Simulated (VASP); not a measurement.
# K4Ti4F15 (a cell with a defect) in VASP: further runs

The runs below take K4Ti4F15 (a cell with a defect) through single point, molecular dynamics, with PBE+D3(BJ).

Everything below comes from runs of VASP 6.6.1. Logs are shortened: lines on timing, memory, paths and dates and some standing lists are left out, and cuts for length are marked.

### Step 1. Starting point

The cell holds a defect, 23 atoms: a = 7.726 Å, b = 7.726 Å, c = 8.162 Å, α = 104.83°, β = 104.83°, γ = 66.50°.

### Step 2. Single point, PBE+D3(BJ)

Contents of INCAR:

```
SYSTEM = K4Ti4F15
PREC = Accurate
ENCUT = 520
EDIFF = 1E-6
ISMEAR = -1
SIGMA = 0.05
LREAL = Auto
LASPH = .TRUE.
NELM = 100
ALGO = Normal
ISIF = 2
LWAVE = .FALSE.
LCHARG = .FALSE.
GGA = PE
IVDW = 12
NBANDS = 112
```

Contents of KPOINTS:

```
regular mesh
0
G
  1 1 1
  0 0 0
```

Contents of POSCAR:

```
K4Ti4F15
1.0
    6.4611080000     -4.2362550000      0.0000000000
    6.4611080000      4.2362550000      0.0000000000
   -2.4976160000      0.0000000000      7.7705540000
K Ti F
4 4 15
Direct
    0.6660563220      0.6515623881      0.3164124463
    0.3191285826      0.3412235698      0.1817759712
    0.6890866548      0.6256815953      0.8225282264
    0.2746247005      0.3492424938      0.6599786836
    0.1611440992      0.8271804922     -0.0079788391
    0.8655809973      0.1718078415      0.0131650845
    0.1852990181      0.8032268812      0.4990249086
    0.8089946036      0.2074963463      0.5071067005
    0.1557861555      0.5589252489      0.4188504449
    0.5324648959      0.2595587559      0.4546136608
    0.1853389991      0.8479997690      0.2447187163
    0.8382356020      0.2191982683      0.2622078168
    0.4179233597      0.8114076991      0.0341288407
    0.8878688090      0.3994185151      0.0759534005
    0.9007258164      0.8967600495      0.4553343301
    0.0972081728      0.0790081352      0.5910646783
    0.1009107354      0.5883223761      0.9390192771
    0.5893588443      0.2470281772      0.9594296623
    0.2141731148      0.7720007243      0.7370130881
    0.8231563464      0.1818587853      0.7384286886
    0.4674221586      0.7423583936      0.5532166690
    0.8719126871      0.4404938986      0.5642583528
    0.8680724934      0.8959508908      0.9339488536
```

Potentials or basis: VASP PAW PBE potentials, release 64 (K_sv, Ti_sv, F).

The run is started by

```bash
> cat potpaw_PBE.64/K_sv/POTCAR potpaw_PBE.64/Ti_sv/POTCAR potpaw_PBE.64/F/POTCAR > POTCAR
> mpirun -np 1 vasp_gam > vasp.out
```

OUTCAR:

```text
SYSTEM = K4Ti4F15
   PREC = Accurate
   ENCUT = 520
   EDIFF = 1E-6
   ISMEAR = -1
   LREAL = Auto
   LASPH = .TRUE.
   NELM = 100
   ISIF = 2
   GGA = PE
   IVDW = 12
 IVDW          = 12

 ion  position               nearest neighbor table
   1  0.666  0.652  0.316-  21 2.56  22 2.69  14 2.77  13 2.80
   2  0.319  0.341  0.182-   9 2.46  10 2.47  17 2.84
   3  0.689  0.626  0.823-  21 2.54  22 2.62  13 2.76  14 2.79  23 2.79
   4  0.275  0.349  0.660-   9 2.62  10 2.70  17 2.80  16 2.80  22 2.84
   5  0.161  0.827  0.992-  13 1.88  11 1.99  17 2.00  23 2.06  19 2.13   6 2.73
   6  0.866  0.172  0.013-  14 1.77  18 1.94  12 2.02  23 2.06  20 2.20   5 2.73
   7  0.185  0.803  0.499-   9 1.92  16 1.96  19 1.96  15 1.99  21 1.99  11 2.19
   8  0.809  0.207  0.507-  20 1.92  10 1.96  22 1.96  16 2.05  12 2.10  15 2.17
   9  0.156  0.559  0.419-   7 1.92   2 2.46   4 2.62
  10  0.532  0.260  0.455-   8 1.96   2 2.47   4 2.70
  11  0.185  0.848  0.245-   5 1.99   7 2.19
  12  0.838  0.219  0.262-   6 2.02   8 2.10
  13  0.418  0.811  0.034-   5 1.88   3 2.76   1 2.80
  14  0.888  0.399  0.076-   6 1.77   1 2.77   3 2.79
  15  0.901  0.897  0.455-   7 1.99   8 2.17
  16  0.097  0.079  0.591-   7 1.96   8 2.05   4 2.80
  17  0.101  0.588  0.939-   5 2.00   4 2.80   2 2.84
  18  0.589  0.247  0.959-   6 1.94
  19  0.214  0.772  0.737-   7 1.96   5 2.13
  20  0.823  0.182  0.738-   8 1.92   6 2.20
  21  0.467  0.742  0.553-   7 1.99   3 2.54   1 2.56
  22  0.872  0.440  0.564-   8 1.96   3 2.62   1 2.69   4 2.84
  23  0.868  0.896  0.934-   6 2.06   5 2.06   3 2.79

  LATTYP: Found a base centered monoclinic cell.
 ALAT       =    12.9222160000
 B/A-ratio  =     0.6556545719
 C/A-ratio  =     0.6316318169
 COS(beta)  =    -0.3060022877

  Lattice vectors:

 A1 = (   6.4611080000,  -4.2362550000,   0.0000000000)
 A2 = (   6.4611080000,   4.2362550000,   0.0000000000)
 A3 = (  -2.4976160000,   0.0000000000,   7.7705540000)

Analysis of symmetry for initial positions (statically):
=====================================================================
 Subroutine PRICEL returns:
 Original cell was already a primitive cell.

 Routine SETGRP: Setting up the symmetry group for a
 base centered monoclinic supercell.

 Subroutine GETGRP returns: Found  1 space group operations
 (whereof  1 operations were pure point group operations)
 out of a pool of  4 trial point group operations.

The static configuration has the point symmetry C_1 .

Analysis of symmetry for dynamics (positions and initial velocities):
=====================================================================
 Subroutine PRICEL returns:
 Original cell was already a primitive cell.

 Routine SETGRP: Setting up the symmetry group for a
 base centered monoclinic supercell.

 Subroutine GETGRP returns: Found  1 space group operations
 (whereof  1 operations were pure point group operations)
 out of a pool of  4 trial point group operations.

The dynamic configuration has the point symmetry C_1 .

 Subroutine INISYM returns: Found  1 space group operations
 (whereof  1 operations are pure point group operations),
 and found     1 'primitive' translations

----------------------------------------------------------------------------------------

                                     Primitive cell

  volume of cell :     425.3741

  direct lattice vectors                    reciprocal lattice vectors
     6.461108000 -4.236255000  0.000000000     0.077386108 -0.118028778  0.024873488
     6.461108000  4.236255000  0.000000000     0.077386108  0.118028778  0.024873488
    -2.497616000  0.000000000  7.770554000     0.000000000  0.000000000  0.128690953

  length of vectors
     7.726045108  7.726045108  8.162082770     0.143311174  0.143311174  0.128690953

  position of ions in fractional coordinates (direct lattice)
     0.666056322  0.651562388  0.316412446
     0.319128583  0.341223570  0.181775971
     0.689086655  0.625681595  0.822528226
     0.274624700  0.349242494  0.659978684
     0.161144099  0.827180492  0.992021161
     0.865580997  0.171807841  0.013165085
[... 15 lines left out ...]
     0.871912687  0.440493899  0.564258353
     0.868072493  0.895950891  0.933948854

  ion indices of the primitive-cell ions
   primitive index   ion index
                 1           1
                 2           2
                 3           3
                 4           4
                 5           5
                 6           6
[... 15 lines left out ...]
                22          22
                23          23

----------------------------------------------------------------------------------------

 KPOINTS: regular mesh

Automatic generation of k-mesh.
 Grid dimensions read from file:
 generate k-points for:    1    1    1

 Generating k-lattice:

  Cartesian coordinates                     Fractional coordinates (reciprocal lattice)
     0.077386108 -0.118028778  0.024873488     1.000000000  0.000000000  0.000000000
     0.077386108  0.118028778  0.024873488     0.000000000  1.000000000  0.000000000
     0.000000000  0.000000000  0.128690953     0.000000000  0.000000000  1.000000000

  Length of vectors
     0.143311174  0.143311174  0.128690953

  Shift w.r.t. Gamma in fractional coordinates (k-lattice)
     0.000000000  0.000000000  0.000000000

 Subroutine IBZKPT returns following result:
 ===========================================

 Found      1 irreducible k-points:

 Following reciprocal coordinates:
            Coordinates               Weight
  0.000000  0.000000  0.000000      1.000000
   k-points           NKPTS =      1   k-points in BZ     NKDIM =      1   number of bands    NBANDS=    112
   number of dos      NEDOS =    301   number of ions     NIONS =     23
   total plane-waves  NPLWV = 230400
   dimension x,y,z NGX =    60 NGY =   60 NGZ =   64
   dimension x,y,z NGXF=   120 NGYF=  120 NGZF=  128
   ions per type =               4   4  15
   NGX,Y,Z   is equivalent  to a cutoff of  12.91, 12.91, 13.04 a.u.
   NGXF,Y,Z  is equivalent  to a cutoff of  25.82, 25.82, 26.07 a.u.
 SYSTEM =  K4Ti4F15
   PREC   = accura    normal or accurate (medium, high low for compatibility)
   ISTART =      0    job   : 0-new  1-cont  2-samecut
   ICHARG =      2    charge: 1-file 2-atom 10-const
   ISPIN  =      1    spin polarized calculation?
   LNONCOLLINEAR =      F non collinear calculations
   LSORBIT =      F    spin-orbit coupling
   LASPH  =      T    aspherical Exc in radial PAW
   ENCUT  =  520.0 eV  38.22 Ry    6.18 a.u.  14.37 14.37 15.18*2*pi/ulx,y,z
   NELM   =    100;   NELMIN=  2; NELMDL= -5     # of ELM steps
   EDIFF  = 0.1E-05   stopping-criterion for ELM
   LREAL  =      T    real-space projection
   EDIFFG = 0.1E-04   stopping-criterion for IOM
   NSW    =      0    number of steps for IOM
   IBRION =     -1    ionic relax: 0-MD 1-quasi-New 2-CG
   NFREE  =      0    steps in history (QN), initial steepest desc. (CG)
   ISIF   =      2    stress and relaxation
   ISYM   =      2    0-nonsym 1-usesym 2-fastsym
   POTIM  = 0.5000    time-step for ionic-motion
   TEBEG  =    0.0;   TEEND  =   0.0 temperature during run
   PSTRESS=    0.0 pullay stress
   NELECT =     189.0000    total number of electrons
   NUPDOWN=      -1.0000    fix difference up-down
   EMIN   =  10.00;   EMAX   =-10.00  energy-range for DOS
   EFERMI =   0.00;   METHOD = LEGACY
   ISMEAR =    -1;   SIGMA  =   0.05  broadening in eV -4-tet -1-fermi 0-gaus
   EFERMI_NEDOS =   21; number of points for ismear=-14 and -15
   IALGO  =     38    algorithm
   IMIX   =      4    mixing-type and parameters
     AMIX     =   0.40;   BMIX     =  1.00
     AMIX_MAG =   1.60;   BMIX_MAG =  1.00
  volume/ion in A,a.u.               =      18.49       124.81
  Fermi-wavevector in a.u.,A,eV,Ry     =   1.249219  2.360681 21.232529  1.560547
  Thomas-Fermi vector in A             =   2.383269
   LORBIT       =      0    0 simple, 1 ext, 2 COOP (PROOUT), +10 PAW based schemes
   GGA     = PE    functional components
   LHFCALC =     F    Hartree Fock is set to
   AEXX    =    0.0000 exact exchange contribution
   IVDW    =    12    specifies the selected vdW correction
   LEPSILON=     F    determine dielectric tensor
   LRPA    =     F    only Hartree local field effects (RPA)
 non-spin polarized calculation
  energy-cutoff  :      520.00
  volume of cell :      425.37
 maximum number of plane-waves:      5723
 NGX is ok and might be reduce to    60
   NGX = 29   NGY = 29   NGZ = 31

 number of electron     189.0000018 magnetization

 Free energy of the ion-electron system (eV)
  ---------------------------------------------------
  ext. energy  EPLUGINS =         0.00000000
  ---------------------------------------------------
  free energy    TOTEN  =      -131.69697174 eV

  energy without entropy =     -131.53327011  energy(sigma->0) =     -131.61512092

 E-fermi :   2.2354     XC(G=0):  -8.0013

 val. band max:        2.1060132409   @ k =   0.0000   0.0000   0.0000
 cond. band min:       2.2666104940   @ k =   0.0000   0.0000   0.0000
 fundamental gap:      0.1605972532
 Fermi energy:         2.2354286874

 k-point     1 :       0.0000    0.0000    0.0000
  band No.  band energies     occupation
      1     -57.0448      2.00000
      2     -56.9393      2.00000
      3     -56.3307      2.00000
      4     -56.1877      2.00000
      5     -33.5168      2.00000
      6     -33.4438      2.00000
[... 98 lines left out ...]
    105       3.5109      0.00000
    106       3.6192      0.00000
 [bands above 106 left out]

------------------------ aborting loop because EDIFF is reached ----------------------------------------

 Edisp (eV)   -2.67745

 E8    (eV) :    -1.1293

  FORCE on cell =-STRESS in cart. coord.  units (eV):
  Direction    XX          YY          ZZ          XY          YZ          ZX
  --------------------------------------------------------------------------------------
  -------------------------------------------------------------------------------------
  Total      -3.29830    -2.89500    -6.00821     2.23207     0.71965     1.57010
  in kB     -12.42309   -10.90406   -22.63002     8.40713     2.71057     5.91379
  external pressure =      -15.32 kB  Pullay stress =        0.00 kB

 VOLUME and BASIS-vectors are now :
 -----------------------------------------------------------------------------
  energy-cutoff  :      520.00
  volume of cell :      425.37
      direct lattice vectors                 reciprocal lattice vectors
     6.461108000 -4.236255000  0.000000000     0.077386108 -0.118028778  0.024873488
     6.461108000  4.236255000  0.000000000     0.077386108  0.118028778  0.024873488
    -2.497616000  0.000000000  7.770554000     0.000000000  0.000000000  0.128690953

 POSITION                                       TOTAL-FORCE (eV/Angst)
 -----------------------------------------------------------------------------------
      7.72300     -0.06140      2.45870         0.471417     -0.103003      0.005748
      3.81260      0.09360      1.41250        -0.119088     -0.010053     -0.983078
      6.44050     -0.26860      6.39150         0.414352      0.049053      0.449835
      2.38250      0.31610      5.12840        -0.203314      0.018111      0.308833
      3.90798      2.82150      7.70855        -0.804051      0.106494     -0.324329
      6.66980     -2.93900      0.10230        -2.233785     -0.722539     -1.159828
[... 15 lines left out ...]
      7.07030     -1.82760      4.38460        -0.900799     -0.019675     -0.091844
      9.06490      0.11810      7.25730         0.676367      0.676093      0.225428
 -----------------------------------------------------------------------------------
    total drift:                               -0.005368     -0.012575      0.022473

  FREE ENERGIE OF THE ION-ELECTRON SYSTEM (eV)
  ---------------------------------------------------
  free  energy   TOTEN  =      -134.3744209840 eV

  energy  without entropy=     -134.2107193502  energy(sigma->0) =     -134.29257017
```

Run time: 1.8 min. Hardware: 1 thread of Intel Xeon 6975P-C (Granite Rapids), shared host; peak memory 0.47 GiB.

What came out:

```
Free energy                : -134.3744 eV
Pressure                   : -1.5 GPa
Largest force              : 2.619 eV/Å
Band gap on the k mesh     : none (metal or under the smearing width)
Dispersion energy per atom : -0.116 eV
```

Forces in eV/Å, atoms in the order of the input:
```
K    0.471 -0.103  0.006
K   -0.119 -0.010 -0.983
K    0.414  0.049  0.450
K   -0.203  0.018  0.309
Ti  -0.804  0.106 -0.324
Ti  -2.234 -0.723 -1.160
Ti   0.147 -0.346 -0.337
Ti   0.166 -0.778 -0.440
F    0.341  0.080  0.085
F    0.625 -0.713  0.241
F   -0.445 -0.384  0.658
F   -0.704 -0.302  0.260
F    0.266 -0.194  0.408
F    2.347  0.833  0.281
F   -0.174  0.915 -0.408
F    1.314 -0.263  0.000
F    0.393 -0.763  0.155
F   -0.507  0.432 -0.087
F   -0.434  0.225  0.268
F   -0.095  0.505  1.048
F   -0.542  0.758 -0.563
F   -0.901 -0.020 -0.092
F    0.676  0.676  0.225
```

Stress tensor (GPa, compression positive):
```
-1.24  0.84  0.59
 0.84 -1.09  0.27
 0.59  0.27 -2.26
```

Levels at points of the mesh, in eV from the Fermi level:
```
           k point  band 91  band 92  band 93  band 94  band 95  band 96  band 97  band 98
(0.00, 0.00, 0.00)    -4.99    -4.55    -0.60    -0.13     0.03     0.09     0.14     0.20
```

Caveat: an odd number of electrons without spin polarisation forces a metal; a magnetic or distorted state may lie lower; semilocal functionals often make such compounds metallic where correlation or magnetic order opens a gap, which also shifts bond lengths.

(Continued in part 2 of 2.)
